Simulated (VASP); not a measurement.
# In2Bi: energy above the lowest point against volume scale, fitted and tested on a withheld row

System: In2Bi, 4 In and 2 Bi in the cell, space group P6_3/mmc. From the study “In2Bi: structure and properties in VASP”.

Method: r2SCAN; plane waves and PAW (In_d, Bi_d) (VASP 6.6.1). Settings shared by all rows: PAW datasets (In_d, Bi_d), PAW release PBE 64, 5×5×4 k-mesh, ENCUT 400 eV, ISMEAR 1, SIGMA 0.2 eV. Spin-orbit coupling is left out, and with elements this heavy it would split and shift bands near the Fermi level. The k-sampling is coarse for a metal, so the Fermi level, pressures and the shape of the cell carry errors. On so coarse a mesh, imaginary modes of a metal may be numerical noise or a true instability. No search among competing phases was made, and a listed structure need not be the one stable at ambient conditions. All values are for a static lattice at zero temperature.

Results; the value marked ? is withheld:

```
volume scale  energy above the lowest point (meV/atom)
        0.94                                     17.56
        0.96                                      7.84
        0.98                                      2.15
           1                                      0.00
        1.02                                      0.95
        1.04                                      4.64
        1.06                                         ?
```

Choose a law, fit it, and give the withheld energy above the lowest point (volume scale = 1.06).

**Law.** Energy against volume follows the Birch–Murnaghan form, which is a polynomial in the Eulerian strain: third order, a cubic in t = (V/1)^(−2/3) − 1. In symbols, E = c0 + c1 t + c2 t² + c3 t³, with energy above the lowest point in meV/atom.

**Fit.** Least squares on 6 rows gives c0 = -0.0028749, c1 = 39.8514, c2 = 8681.66 and c3 = 6523.91.

```
volume scale          t  computed     fit  computed − fit
        0.94   0.042113     17.56  17.560           0.000
        0.96   0.027588      7.84   7.841          -0.001
        0.98    0.01356      2.15   2.150           0.000
           1          0      0.00  -0.003           0.003
        1.02  -0.013115      0.95   0.953          -0.003
        1.04  -0.025808      4.64   4.639           0.001
```

The slope vanishes at t = -0.002301, so the minimum lies at V = 1 × (1 + t)^(−3/2) = 1.003.

Shape and fractional positions are held, so this modulus can lie above that of a cell free to relax.

**Prediction.** At volume scale = 1.06, t = -0.038101, so the law predicts 10.721 meV/atom. The computed value is 10.79 meV/atom, 0.069 above the prediction. The row lies beyond the fitted rows, so this is an extrapolation. The miss is 37 times the rms residual of the fit, 0.002.

Measured cost of this study's runs, whether or not they are used above (VASP, SCF, r2SCAN, In2Bi, 6 atoms, k-mesh 5×5×4, cutoff 400 eV): 7 runs, 55 to 65 s each, on 4 MPI ranks of Intel Xeon Platinum 8488C (Sapphire Rapids), shared host.

[Lines on the potential files, build, host, timing and source positions are cut from VASP's logs without a mark.]

[Logs are printed without paths, hosts, clocks, repeated set-up lines and the standing remarks that a program may print on its own settings, such as how far it seeks lower states.]

[Hosts, paths, dates, database ids (printed as entryN), source tags and the programs' standing remarks are cut or masked in the printed files.]

[A measured line is paired with the nearest computed mode of its activity, which favours agreement.]

[In band tables of VASP the shares of atoms and orbitals are scaled to a sum of 1 inside the atoms' spheres.]
